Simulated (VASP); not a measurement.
# NaWO3 (Pm-3m) in VASP: notebook, part 2 of 2

VASP 6.6.1.

### 4 Single point, r2SCAN

This run uses another cell than the first one, of 11.65 Å³/atom.

Input file POSCAR:

```
NaWO3
1.0
    3.8765017590      0.0000000000      0.0000000000
    0.0000000000      3.8765017590      0.0000000000
    0.0000000000      0.0000000000      3.8765017590
Na W O
1 1 3
Direct
    0.0000000000      0.0000000000      0.0000000000
    0.5000000000      0.5000000000      0.5000000000
    0.5000000000      0.5000000000      0.0000000000
    0.0000000000      0.5000000000      0.5000000000
    0.5000000000      0.0000000000      0.5000000000
```

Input file INCAR.step1:

```
PREC     = Accurate       # precision mode
ENCUT    = 520            # plane-wave cutoff, eV
ISMEAR   = 0              # smearing method
SIGMA    = 0.1            # smearing width, eV
LREAL    = False          # projectors in reciprocal space
LASPH    = True           # aspherical terms in the spheres
NELM     = 80             # most SCF steps
NBANDS   = 28             # bands
GGA      = PE             # functional
ALGO     = Normal         # electronic algorithm
EDIFF    = 1E-4           # SCF threshold, eV
LWAVE    = True           # write WAVECAR
LCHARG   = False          # write CHGCAR
```

Input file INCAR.step2:

```
PREC     = Accurate       # precision mode
ENCUT    = 520            # plane-wave cutoff, eV
EDIFF    = 1E-6           # SCF threshold, eV
ISMEAR   = 0              # smearing method
SIGMA    = 0.1            # smearing width, eV
LREAL    = False          # projectors in reciprocal space
LASPH    = True           # aspherical terms in the spheres
NELM     = 80             # most SCF steps
ALGO     = Normal         # electronic algorithm
ISIF     = 2              # what is computed and relaxed
LWAVE    = False          # write WAVECAR
LCHARG   = False          # write CHGCAR
METAGGA  = R2SCAN         # meta-GGA
LMIXTAU  = True         
NBANDS   = 28             # bands
ISTART   = 1
```

Input file KPOINTS:

```
regular mesh
0
Gamma
  10 10 10
```

Started as:

```
$ cat potpaw_PBE.64/Na_pv/POTCAR potpaw_PBE.64/W_sv/POTCAR potpaw_PBE.64/O/POTCAR > POTCAR
$ cp INCAR.step1 INCAR
$ mpirun -np 1 vasp_std > vasp.out
$ cp INCAR.step2 INCAR
$ mpirun -np 1 vasp_std > vasp.out
```

Wall time 6.2 min (1 thread of Oxide Virtual Turin-like, shared host); peak memory 0.19 GiB.

It converged, with:

```yaml
Free_energy: -84.2175 eV
Pressure: 1.9 GPa
Band_gap_on_the_k_mesh: zero (an odd number of electrons rules out a gap without spin polarisation)
```

Levels at points of the mesh, in eV from the Fermi level:
```
           k point  band 15  band 16  band 17  band 18  band 19  band 20  band 21  band 22  band 23  band 24
(0.00, 0.00, 0.00)    -4.40    -4.40    -4.09    -4.09    -4.09    -1.42    -1.42    -1.42     2.75     3.32
(0.50, 0.00, 0.00)    -5.80    -5.80    -4.78    -4.18    -4.18    -1.33     1.71     1.71     3.34     5.44
(0.50, 0.50, 0.00)    -6.39    -5.22    -5.22    -5.18    -3.21     1.75     1.75     3.08     4.66     7.44
(0.50, 0.50, 0.50)    -8.36    -8.36    -3.19    -3.19    -3.19     3.12     3.12     3.12     5.52     9.73
```

Caveat: the PAW data sets were made with another functional, which shifts forces and pressure a little; spin-orbit coupling is left out, which moves the levels of the heavy elements; an odd number of electrons without spin polarisation forces a metal; a magnetic or distorted state may lie lower.

### 5 Single point, r2SCAN

This run uses another cell than the first one, of 11.65 Å³/atom.

POSCAR is that of step 4.

Input file INCAR.step1:

```
SYSTEM = NaWO3
PREC = Accurate
ENCUT = 520
ISMEAR = 0
SIGMA = 0.1
LREAL = .FALSE.
LASPH = .TRUE.
NELM = 60
NBANDS = 28
GGA = PE
ALGO = Normal
EDIFF = 1E-4
LWAVE = .TRUE.
LCHARG = .FALSE.
```

Input file INCAR.step2:

```
SYSTEM = NaWO3
PREC = Accurate
ENCUT = 520
EDIFF = 1E-6
ISMEAR = 0
SIGMA = 0.1
LREAL = .FALSE.
LASPH = .TRUE.
NELM = 60
ALGO = Normal
ISIF = 2
LWAVE = .FALSE.
LCHARG = .FALSE.
METAGGA = R2SCAN
LMIXTAU = .TRUE.
NBANDS = 28
ISTART = 1
```

Input file KPOINTS:

```
Automatic mesh
0
G
  10 10 10
  0 0 0
```

Potentials or basis: VASP PAW PBE potentials, release 64 (Na_pv, W_sv, O).

Started as:

```
$ cat potpaw_PBE.64/Na_pv/POTCAR potpaw_PBE.64/W_sv/POTCAR potpaw_PBE.64/O/POTCAR > POTCAR
$ cp INCAR.step1 INCAR
$ mpirun -np 1 vasp_std > vasp.out
$ cp INCAR.step2 INCAR
$ mpirun -np 1 vasp_std > vasp.out
```

OUTCAR:

```text
SYSTEM = NaWO3
   PREC = Accurate
   ENCUT = 520
   EDIFF = 1E-6
   ISMEAR = 0
   LREAL = .FALSE.
   LASPH = .TRUE.
   NELM = 60
   ISIF = 2
   METAGGA = R2SCAN
   ISTART = 1

 ion  position               nearest neighbor table
   1  0.000  0.000  0.000-
   2  0.500  0.500  0.500-   3 1.94   4 1.94   5 1.94   3 1.94   5 1.94   4 1.94
   3  0.500  0.500  0.000-   2 1.94   2 1.94
   4  0.000  0.500  0.500-   2 1.94   2 1.94
   5  0.500  0.000  0.500-   2 1.94   2 1.94

  LATTYP: Found a simple cubic cell.
 ALAT       =     3.8765017590

  Lattice vectors:

 A1 = (   3.8765017590,   0.0000000000,   0.0000000000)
 A2 = (   0.0000000000,   3.8765017590,   0.0000000000)
 A3 = (   0.0000000000,   0.0000000000,   3.8765017590)

Analysis of symmetry for initial positions (statically):
=====================================================================
 Subroutine PRICEL returns:
 Original cell was already a primitive cell.

 Routine SETGRP: Setting up the symmetry group for a
 simple cubic supercell.

 Subroutine GETGRP returns: Found 48 space group operations
 (whereof 48 operations were pure point group operations)
 out of a pool of 48 trial point group operations.

The static configuration has the point symmetry O_h .

Analysis of symmetry for dynamics (positions and initial velocities):
=====================================================================
 Subroutine PRICEL returns:
 Original cell was already a primitive cell.

 Routine SETGRP: Setting up the symmetry group for a
 simple cubic supercell.

 Subroutine GETGRP returns: Found 48 space group operations
 (whereof 48 operations were pure point group operations)
 out of a pool of 48 trial point group operations.

The dynamic configuration has the point symmetry O_h .

 Subroutine INISYM returns: Found 48 space group operations
 (whereof 48 operations are pure point group operations),
 and found     1 'primitive' translations

----------------------------------------------------------------------------------------

                                     Primitive cell

  volume of cell :      58.2532

  direct lattice vectors                    reciprocal lattice vectors
     3.876501759  0.000000000  0.000000000     0.257964542  0.000000000  0.000000000
     0.000000000  3.876501759  0.000000000     0.000000000  0.257964542  0.000000000
     0.000000000  0.000000000  3.876501759     0.000000000  0.000000000  0.257964542

  length of vectors
     3.876501759  3.876501759  3.876501759     0.257964542  0.257964542  0.257964542

  position of ions in fractional coordinates (direct lattice)
     0.000000000  0.000000000  0.000000000
     0.500000000  0.500000000  0.500000000
     0.500000000  0.500000000  0.000000000
     0.000000000  0.500000000  0.500000000
     0.500000000  0.000000000  0.500000000

  ion indices of the primitive-cell ions
   primitive index   ion index
                 1           1
                 2           2
                 3           3
                 4           4
                 5           5

----------------------------------------------------------------------------------------

 KPOINTS: Automatic mesh

Automatic generation of k-mesh.
 Grid dimensions read from file:
 generate k-points for:   10   10   10

 Generating k-lattice:

  Cartesian coordinates                     Fractional coordinates (reciprocal lattice)
     0.025796454  0.000000000  0.000000000     0.100000000  0.000000000  0.000000000
     0.000000000  0.025796454  0.000000000     0.000000000  0.100000000  0.000000000
     0.000000000  0.000000000  0.025796454     0.000000000  0.000000000  0.100000000

  Length of vectors
     0.025796454  0.025796454  0.025796454

  Shift w.r.t. Gamma in fractional coordinates (k-lattice)
     0.000000000  0.000000000  0.000000000

 Subroutine IBZKPT returns following result:
 ===========================================

 Found     56 irreducible k-points:

 Following reciprocal coordinates:
            Coordinates               Weight
  0.000000  0.000000  0.000000      1.000000
  0.100000  0.000000  0.000000      6.000000
  0.200000  0.000000  0.000000      6.000000
  0.300000  0.000000  0.000000      6.000000
  0.400000  0.000000  0.000000      6.000000
  0.500000  0.000000  0.000000      3.000000
[... 16 lines left out ...]
  0.200000  0.100000  0.100000     24.000000
  0.300000  0.100000  0.100000     24.000000
 [... further k-points ...]
   k-points           NKPTS =     56   k-points in BZ     NKDIM =     56   number of bands    NBANDS=     28
   number of dos      NEDOS =    301   number of ions     NIONS =      5
   total plane-waves  NPLWV =  27000
   dimension x,y,z NGX =    30 NGY =   30 NGZ =   30
   dimension x,y,z NGXF=    60 NGYF=   60 NGZF=   60
   ions per type =               1   1   3
   NGX,Y,Z   is equivalent  to a cutoff of  12.87, 12.87, 12.87 a.u.
   NGXF,Y,Z  is equivalent  to a cutoff of  25.73, 25.73, 25.73 a.u.
 SYSTEM =  NaWO3
   PREC   = accura    normal or accurate (medium, high low for compatibility)
   ISTART =      1    job   : 0-new  1-cont  2-samecut
   ICHARG =      0    charge: 1-file 2-atom 10-const
   ISPIN  =      1    spin polarized calculation?
   LNONCOLLINEAR =      F non collinear calculations
   LSORBIT =      F    spin-orbit coupling
   LASPH  =      T    aspherical Exc in radial PAW
   ENCUT  =  520.0 eV  38.22 Ry    6.18 a.u.   7.21  7.21  7.21*2*pi/ulx,y,z
   NELM   =     60;   NELMIN=  2; NELMDL=  0     # of ELM steps
   EDIFF  = 0.1E-05   stopping-criterion for ELM
   LREAL  =      F    real-space projection
   EDIFFG = 0.1E-04   stopping-criterion for IOM
   NSW    =      0    number of steps for IOM
   IBRION =     -1    ionic relax: 0-MD 1-quasi-New 2-CG
   NFREE  =      0    steps in history (QN), initial steepest desc. (CG)
   ISIF   =      2    stress and relaxation
   ISYM   =      2    0-nonsym 1-usesym 2-fastsym
   POTIM  = 0.5000    time-step for ionic-motion
   TEBEG  =    0.0;   TEEND  =   0.0 temperature during run
   PSTRESS=    0.0 pullay stress
   NELECT =      39.0000    total number of electrons
   NUPDOWN=      -1.0000    fix difference up-down
   EMIN   =  10.00;   EMAX   =-10.00  energy-range for DOS
   EFERMI =   0.00;   METHOD = LEGACY
   ISMEAR =     0;   SIGMA  =   0.10  broadening in eV -4-tet -1-fermi 0-gaus
   EFERMI_NEDOS =   21; number of points for ismear=-14 and -15
   IALGO  =     38    algorithm
   IMIX   =      4    mixing-type and parameters
     AMIX     =   0.40;   BMIX     =  1.00
     AMIX_MAG =   1.60;   BMIX_MAG =  1.00
  volume/ion in A,a.u.               =      11.65        78.62
  Fermi-wavevector in a.u.,A,eV,Ry     =   1.432154  2.706379 27.906434  2.051065
  Thomas-Fermi vector in A             =   2.551812
   LORBIT       =      0    0 simple, 1 ext, 2 COOP (PROOUT), +10 PAW based schemes
   METAGGA = R2SCAN    functional components
   LHFCALC =     F    Hartree Fock is set to
   AEXX    =    0.0000 exact exchange contribution
   IVDW    =     0    specifies the selected vdW correction
   LEPSILON=     F    determine dielectric tensor
   LRPA    =     F    only Hartree local field effects (RPA)
 non-spin polarized calculation
 Gauss-broadening in eV      SIGMA  =   0.10
  energy-cutoff  :      520.00
  volume of cell :       58.25
 maximum number of plane-waves:      1596
 NGX is ok and might be reduce to    30
   NGX = 15   NGY = 15   NGZ = 15

 number of electron      39.0000041 magnetization

 Free energy of the ion-electron system (eV)
  ---------------------------------------------------
  ext. energy  EPLUGINS =         0.00000000
  ---------------------------------------------------
  free energy    TOTEN  =       -84.21752570 eV

  energy without entropy =      -84.20547579  energy(sigma->0) =      -84.21150074

 E-fermi :   5.9826     XC(G=0): -11.5483

 val. band max:        5.9630267198   @ k =   0.2000   0.1000   0.0000
 cond. band min:       5.9873609834   @ k =   0.3000   0.2000   0.1000
 fundamental gap:      0.0243342636
 Fermi energy:         5.9825882835

 k-point     1 :       0.0000    0.0000    0.0000
  band No.  band energies     occupation
      1     -72.3746      2.00000
      2     -35.9429      2.00000
      3     -35.9429      2.00000
      4     -35.9429      2.00000
      5     -19.7058      2.00000
      6     -19.7058      2.00000
[... 20 lines left out ...]
     27      14.8796      0.00000
[... 691 lines left out ...]
      6     -19.7073      2.00000
[... 20 lines left out ...]
     27      15.9984      0.00000
     28      17.2448      0.00000

 [... further k-points ...]
[... 5 lines left out ...]
  --------------------------------------------------------------------------------------
  -------------------------------------------------------------------------------------
  Total        0.6764938      0.6764938      0.6764938      0.0000000     -0.0000000      0.0000000
  in kB       18.6060614     18.6060614     18.6060614      0.0000000     -0.0000000      0.0000000
  external PRESSURE =      18.6060614 kB  Pullay stress =       0.0000000 kB

 VOLUME and BASIS-vectors are now :
 -----------------------------------------------------------------------------
  energy-cutoff  :      520.00
  volume of cell :       58.25
      direct lattice vectors                 reciprocal lattice vectors
     3.876501759  0.000000000  0.000000000     0.257964542  0.000000000  0.000000000
     0.000000000  3.876501759  0.000000000     0.000000000  0.257964542  0.000000000
     0.000000000  0.000000000  3.876501759     0.000000000  0.000000000  0.257964542

 POSITION                                       TOTAL-FORCE (eV/Angst)
 -----------------------------------------------------------------------------------
      0.00000      0.00000      0.00000         0.000000      0.000000      0.000000
      1.93825      1.93825      1.93825         0.000000      0.000000      0.000000
      1.93825      1.93825      0.00000         0.000000      0.000000      0.000000
      0.00000      1.93825      1.93825         0.000000      0.000000      0.000000
      1.93825      0.00000      1.93825         0.000000      0.000000      0.000000
 -----------------------------------------------------------------------------------
    total drift:                                0.000000      0.000000     -0.000000

  FREE ENERGIE OF THE ION-ELECTRON SYSTEM (eV)
  ---------------------------------------------------
  free  energy   TOTEN  =       -84.2175257005 eV

  energy  without entropy=      -84.2054757853  energy(sigma->0) =      -84.21150074
```

It took 3.9 min on 1 thread of Oxide Virtual Turin-like, shared host; peak memory 0.19 GiB.

What came out:

```
Free energy            : -84.2175 eV
Pressure               : 1.9 GPa
Band gap on the k mesh : zero (an odd number of electrons rules out a gap without spin polarisation)
```

Levels at points of the mesh, in eV from the Fermi level:
```csv
k point,band 15,band 16,band 17,band 18,band 19,band 20,band 21,band 22,band 23,band 24
"(0.00, 0.00, 0.00)",-4.40,-4.40,-4.09,-4.09,-4.09,-1.42,-1.42,-1.42,2.75,3.32
"(0.50, 0.00, 0.00)",-5.80,-5.80,-4.78,-4.18,-4.18,-1.33,1.71,1.71,3.34,5.44
"(0.50, 0.50, 0.00)",-6.39,-5.22,-5.22,-5.18,-3.21,1.75,1.75,3.08,4.66,7.44
"(0.50, 0.50, 0.50)",-8.36,-8.36,-3.19,-3.19,-3.19,3.12,3.12,3.12,5.52,9.73
```

Caveat: the PAW data sets were made with another functional, which shifts forces and pressure a little; spin-orbit coupling is left out, which moves the levels of the heavy elements; an odd number of electrons without spin polarisation forces a metal; a magnetic or distorted state may lie lower.

### 6 The runs side by side

```csv
cell,gap on the mesh (eV),pressure (GPa)
"a = 3.797 Å, 5 atoms",none,18.5
"a = 3.837 Å, 5 atoms",none,9.5
"a = 3.877 Å, 5 atoms",none,1.9
```

Alike in all rows: task single point; level r2SCAN; potentials or basis VASP PAW PBE potentials, release 64 (Na_pv, W_sv, O); no spin polarisation; k mesh 10 × 10 × 10; cutoff (eV) 520; smearing gaussian 0.1 eV.

Caveats: the PAW data sets were made with another functional, which shifts forces and pressure a little; spin-orbit coupling is left out, which moves the levels of the heavy elements; an odd number of electrons without spin polarisation forces a metal; a magnetic or distorted state may lie lower; the cell stands under pressure (at least some runs).

Total energies depend on the potentials used, so only differences within one code and one set of settings carry meaning.

The gap in the log of VASP goes by the Fermi energy; the results here count the filled bands.